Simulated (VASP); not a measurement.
# LiPb (P4mm) in VASP: single point with PBEsol

Aim: the single point of LiPb with PBEsol.

All numbers are computed with VASP 6.6.1; they aren't measurements. Logs are shortened: lines on timing, memory, paths and dates and some standing lists are left out, and cuts for length are marked.

## 1. The cell of the first run

The structure is tetragonal, space group P4mm (No. 99). Conventional cell: a = 3.522 Å, b = 3.522 Å, c = 3.522 Å, α = 90.00°, β = 90.00°, γ = 90.00°. Li (site symmetry 4mm) has 8 Pb at 2.81 to 3.33 Å and 6 Li at 3.52 Å within 3.7 Å. Within 3.7 Å of Pb (site symmetry 4mm) lie 8 Li at 2.81 to 3.33 Å and 6 Pb at 3.52 Å.

## 2. Single point, PBEsol (atom 2 (Pb) moved by (-0.450, +0.000) A along y and z)

File INCAR:

```
SYSTEM = LiPb
PREC = Accurate ; ENCUT = 520
EDIFF = 1E-6 ; ISMEAR = 0
SIGMA = 0.15 ; LREAL = .FALSE.
LASPH = .TRUE. ; NELM = 100
ALGO = Fast ; ISIF = 2
LWAVE = .FALSE. ; LCHARG = .FALSE.
GGA = PS ; NBANDS = 16
```

File KPOINTS:

```
Automatic mesh
0
G
  14 14 14
  0 0 0
```

File POSCAR:

```
LiPb
1.0
    3.5220000000      0.0000000000      0.0000000000
    0.0000000000      3.5220000000      0.0000000000
    0.0000000000      0.0000000000      3.5220000000
Li Pb
1 1
Direct
    0.5000000000      0.5000000000      0.5000000000
    0.0000000000     -0.1277683135      0.0000000000
```

Potentials or basis: VASP PAW PBE potentials, release 64 (Li_sv, Pb_d).

Started as:

```console
$ cat potpaw_PBE.64/Li_sv/POTCAR potpaw_PBE.64/Pb_d/POTCAR > POTCAR
$ mpirun -np 1 vasp_std > vasp.out
```

OUTCAR:

```text
SYSTEM = LiPb
   PREC = Accurate
   ENCUT = 520
   EDIFF = 1E-6
   ISMEAR = 0
   LREAL = .FALSE.
   LASPH = .TRUE.
   NELM = 100
   ISIF = 2
   GGA = PS

 ion  position               nearest neighbor table
   1  0.500  0.500  0.500-   2 2.81   2 2.81   2 2.81   2 2.81   2 3.33   2 3.33   2 3.33   2 3.33

   2  0.000  0.872  0.000-   1 2.81   1 2.81   1 2.81   1 2.81   1 3.33   1 3.33   1 3.33   1 3.33

  LATTYP: Found a simple cubic cell.
 ALAT       =     3.5220000000

  Lattice vectors:

 A1 = (   3.5220000000,   0.0000000000,   0.0000000000)
 A2 = (   0.0000000000,   3.5220000000,   0.0000000000)
 A3 = (   0.0000000000,   0.0000000000,   3.5220000000)

Analysis of symmetry for initial positions (statically):
=====================================================================
 Subroutine PRICEL returns:
 Original cell was already a primitive cell.

 Routine SETGRP: Setting up the symmetry group for a
 simple cubic supercell.

 Subroutine GETGRP returns: Found  8 space group operations
 (whereof  8 operations were pure point group operations)
 out of a pool of 48 trial point group operations.

The static configuration has the point symmetry C_4v.

Analysis of symmetry for dynamics (positions and initial velocities):
=====================================================================
 Subroutine PRICEL returns:
 Original cell was already a primitive cell.

 Routine SETGRP: Setting up the symmetry group for a
 simple cubic supercell.

 Subroutine GETGRP returns: Found  8 space group operations
 (whereof  8 operations were pure point group operations)
 out of a pool of 48 trial point group operations.

The dynamic configuration has the point symmetry C_4v.

 Subroutine INISYM returns: Found  8 space group operations
 (whereof  8 operations are pure point group operations),
 and found     1 'primitive' translations

----------------------------------------------------------------------------------------

                                     Primitive cell

  volume of cell :      43.6886

  direct lattice vectors                    reciprocal lattice vectors
     3.522000000  0.000000000  0.000000000     0.283929585  0.000000000  0.000000000
     0.000000000  3.522000000  0.000000000     0.000000000  0.283929585  0.000000000
     0.000000000  0.000000000  3.522000000     0.000000000  0.000000000  0.283929585

  length of vectors
     3.522000000  3.522000000  3.522000000     0.283929585  0.283929585  0.283929585

  position of ions in fractional coordinates (direct lattice)
     0.500000000  0.500000000  0.500000000
     0.000000000  0.872231687  0.000000000

  ion indices of the primitive-cell ions
   primitive index   ion index
                 1           1
                 2           2

----------------------------------------------------------------------------------------

 KPOINTS: Automatic mesh

Automatic generation of k-mesh.
 Grid dimensions read from file:
 generate k-points for:   14   14   14

 Generating k-lattice:

  Cartesian coordinates                     Fractional coordinates (reciprocal lattice)
     0.020280685  0.000000000  0.000000000     0.071428571  0.000000000  0.000000000
     0.000000000  0.020280685  0.000000000     0.000000000  0.071428571  0.000000000
     0.000000000  0.000000000  0.020280685     0.000000000  0.000000000  0.071428571

  Length of vectors
     0.020280685  0.020280685  0.020280685

  Shift w.r.t. Gamma in fractional coordinates (k-lattice)
     0.000000000  0.000000000  0.000000000

 Subroutine IBZKPT returns following result:
 ===========================================

 Found    288 irreducible k-points:

 Following reciprocal coordinates:
            Coordinates               Weight
  0.000000  0.000000  0.000000      1.000000
  0.071429  0.000000  0.000000      4.000000
  0.000000  0.071429  0.000000      2.000000
  0.142857  0.000000  0.000000      4.000000
  0.000000  0.142857  0.000000      2.000000
  0.214286  0.000000  0.000000      4.000000
[... 16 lines left out ...]
  0.071429  0.000000  0.214286      8.000000
  0.285714  0.071429  0.000000      8.000000
 [... further k-points ...]
   k-points           NKPTS =    288   k-points in BZ     NKDIM =    288   number of bands    NBANDS=     16
   number of dos      NEDOS =    301   number of ions     NIONS =      2
   total plane-waves  NPLWV =  21952
   dimension x,y,z NGX =    28 NGY =   28 NGZ =   28
   dimension x,y,z NGXF=    56 NGYF=   56 NGZF=   56
   ions per type =               1   1
   NGX,Y,Z   is equivalent  to a cutoff of  13.22, 13.22, 13.22 a.u.
   NGXF,Y,Z  is equivalent  to a cutoff of  26.43, 26.43, 26.43 a.u.
 SYSTEM =  LiPb
   PREC   = accura    normal or accurate (medium, high low for compatibility)
   ISTART =      0    job   : 0-new  1-cont  2-samecut
   ICHARG =      2    charge: 1-file 2-atom 10-const
   ISPIN  =      1    spin polarized calculation?
   LNONCOLLINEAR =      F non collinear calculations
   LSORBIT =      F    spin-orbit coupling
   LASPH  =      T    aspherical Exc in radial PAW
   ENCUT  =  520.0 eV  38.22 Ry    6.18 a.u.   6.55  6.55  6.55*2*pi/ulx,y,z
   NELM   =    100;   NELMIN=  2; NELMDL= -5     # of ELM steps
   EDIFF  = 0.1E-05   stopping-criterion for ELM
   LREAL  =      F    real-space projection
   EDIFFG = 0.1E-04   stopping-criterion for IOM
   NSW    =      0    number of steps for IOM
   IBRION =     -1    ionic relax: 0-MD 1-quasi-New 2-CG
   NFREE  =      0    steps in history (QN), initial steepest desc. (CG)
   ISIF   =      2    stress and relaxation
   ISYM   =      2    0-nonsym 1-usesym 2-fastsym
   POTIM  = 0.5000    time-step for ionic-motion
   TEBEG  =    0.0;   TEEND  =   0.0 temperature during run
   PSTRESS=    0.0 pullay stress
   NELECT =      17.0000    total number of electrons
   NUPDOWN=      -1.0000    fix difference up-down
   EMIN   =  10.00;   EMAX   =-10.00  energy-range for DOS
   EFERMI =   0.00;   METHOD = LEGACY
   ISMEAR =     0;   SIGMA  =   0.15  broadening in eV -4-tet -1-fermi 0-gaus
   EFERMI_NEDOS =   21; number of points for ismear=-14 and -15
   IALGO  =     68    algorithm
   IMIX   =      4    mixing-type and parameters
     AMIX     =   0.40;   BMIX     =  1.00
     AMIX_MAG =   1.60;   BMIX_MAG =  1.00
  volume/ion in A,a.u.               =      21.84       147.41
  Fermi-wavevector in a.u.,A,eV,Ry     =   1.195185  2.258572 19.435475  1.428467
  Thomas-Fermi vector in A             =   2.331157
   LORBIT       =      0    0 simple, 1 ext, 2 COOP (PROOUT), +10 PAW based schemes
   GGA     = PS    functional components
   LHFCALC =     F    Hartree Fock is set to
   AEXX    =    0.0000 exact exchange contribution
   IVDW    =     0    specifies the selected vdW correction
   LEPSILON=     F    determine dielectric tensor
   LRPA    =     F    only Hartree local field effects (RPA)
 non-spin polarized calculation
 RMM-DIIS sequential band-by-band and
 Gauss-broadening in eV      SIGMA  =   0.15
  energy-cutoff  :      520.00
  volume of cell :       43.69
 maximum number of plane-waves:      1208
 NGX is ok and might be reduce to    28
   NGX = 13   NGY = 13   NGZ = 13

 number of electron      17.0000015 magnetization

 Free energy of the ion-electron system (eV)
  ---------------------------------------------------
  ext. energy  EPLUGINS =         0.00000000
  ---------------------------------------------------
  free energy    TOTEN  =        -6.40756130 eV

  energy without entropy =       -6.39958332  energy(sigma->0) =       -6.40357231

 E-fermi :   5.4975     XC(G=0):  -9.6082

 val. band max:        5.4925923955   @ k =   0.2143   0.2143   0.2143
 cond. band min:       5.5096774816   @ k =   0.2143   0.0714   0.2857
 fundamental gap:      0.0170850861
 Fermi energy:         5.4974866023

 k-point     1 :       0.0000    0.0000    0.0000
  band No.  band energies     occupation
      1     -40.4801      2.00000
      2     -11.3484      2.00000
      3     -11.3468      2.00000
      4     -11.1007      2.00000
      5     -11.0869      2.00000
      6     -11.0869      2.00000
[... 8 lines left out ...]
     15      18.5684      0.00000
     16      19.4769      0.00000

 k-point     2 :       0.0714    0.0000    0.0000
  band No.  band energies     occupation
      1     -40.4801      2.00000
      2     -11.3465      2.00000
      3     -11.3364      2.00000
      4     -11.1049      2.00000
      5     -11.0908      2.00000
      6     -11.0865      2.00000
[... 8 lines left out ...]
     15      18.2964      0.00000
     16      19.0764      0.00000

 k-point     3 :       0.0000    0.0714    0.0000
  band No.  band energies     occupation
      1     -40.4801      2.00000
      2     -11.3476      2.00000
      3     -11.3356      2.00000
      4     -11.1003      2.00000
      5     -11.0909      2.00000
      6     -11.0909      2.00000
[... 8 lines left out ...]
     15      18.2890      0.00000
     16      19.1475      0.00000

 k-point     4 :       0.1429    0.0000    0.0000
  band No.  band energies     occupation
      1     -40.4798      2.00000
      2     -11.3443      2.00000
      3     -11.3042      2.00000
      4     -11.1167      2.00000
      5     -11.1018      2.00000
      6     -11.0854      2.00000
[... 8 lines left out ...]
     15      17.5873      0.00000
     16      18.2311      0.00000
[... 324 lines left out ...]
 k-point    22 :       0.0000    0.2143    0.0714
  band No.  band energies     occupation
      1     -40.4794      2.00000
      2     -11.3341      2.00000
      3     -11.2550      2.00000
      4     -11.1226      2.00000
      5     -11.1178      2.00000
      6     -11.1020      2.00000
[... 8 lines left out ...]
     15      16.3962      0.00000
     16      17.8361      0.00000

 k-point    23 :       0.0714    0.0000    0.2143
  band No.  band energies     occupation
      1     -40.4794      2.00000
      2     -11.3324      2.00000
      3     -11.2539      2.00000
      4     -11.1382      2.00000
      5     -11.1172      2.00000
      6     -11.0878      2.00000
[... 8 lines left out ...]
     15      16.7111      0.00000
     16      17.7151      0.00000

 k-point    24 :       0.2857    0.0714    0.0000
  band No.  band energies     occupation
      1     -40.4791      2.00000
      2     -11.3295      2.00000
      3     -11.2024      2.00000
      4     -11.1519      2.00000
      5     -11.1398      2.00000
      6     -11.0861      2.00000
[... 8 lines left out ...]
     15      16.3055      0.00000
     16      17.6972      0.00000

 [... further k-points ...]
[... 5 lines left out ...]
  --------------------------------------------------------------------------------------
  -------------------------------------------------------------------------------------
  Total        0.4030248     -0.2069621      0.4030248      0.0000000      0.0000000     -0.0000000
  in kB       14.7799941     -7.5898528     14.7799941      0.0000000      0.0000000     -0.0000000
  external PRESSURE =       7.3233785 kB  Pullay stress =       0.0000000 kB

 VOLUME and BASIS-vectors are now :
 -----------------------------------------------------------------------------
  energy-cutoff  :      520.00
  volume of cell :       43.69
      direct lattice vectors                 reciprocal lattice vectors
     3.522000000  0.000000000  0.000000000     0.283929585  0.000000000  0.000000000
     0.000000000  3.522000000  0.000000000     0.000000000  0.283929585  0.000000000
     0.000000000  0.000000000  3.522000000     0.000000000  0.000000000  0.283929585

 POSITION                                       TOTAL-FORCE (eV/Angst)
 -----------------------------------------------------------------------------------
      1.76100      1.76100      1.76100         0.000000     -0.658969     -0.000000
      0.00000      3.07200      0.00000         0.000000      0.658969      0.000000
 -----------------------------------------------------------------------------------
    total drift:                               -0.000000     -0.000209     -0.000001

  FREE ENERGIE OF THE ION-ELECTRON SYSTEM (eV)
  ---------------------------------------------------
  free  energy   TOTEN  =        -6.4075612985 eV

  energy  without entropy=       -6.3995833239  energy(sigma->0) =       -6.40357231
```

Wall time 5.3 min (1 thread of Intel Xeon 8259CL, shared host); peak memory 0.31 GiB.

Results:

| Item | Value |
| --- | --- |
| Free energy | -6.4076 eV |
| Largest force | 0.659 eV/Å |

Forces on the atoms (eV/Å):
```
Li   0.000 -0.659  0.000
Pb   0.000  0.659  0.000
```

Caveat: the cell differs from its parent crystal (atom 2 (Pb) moved by (-0.450, +0.000) A along y and z); the cutoff is under 1.25 times the usual one of these potentials, so pressure, stress and relaxed cells hold a basis-set (Pulay) error; the PAW data sets were made with another functional, which shifts forces and pressure a little; spin-orbit coupling is left out, which moves the levels of the heavy elements.
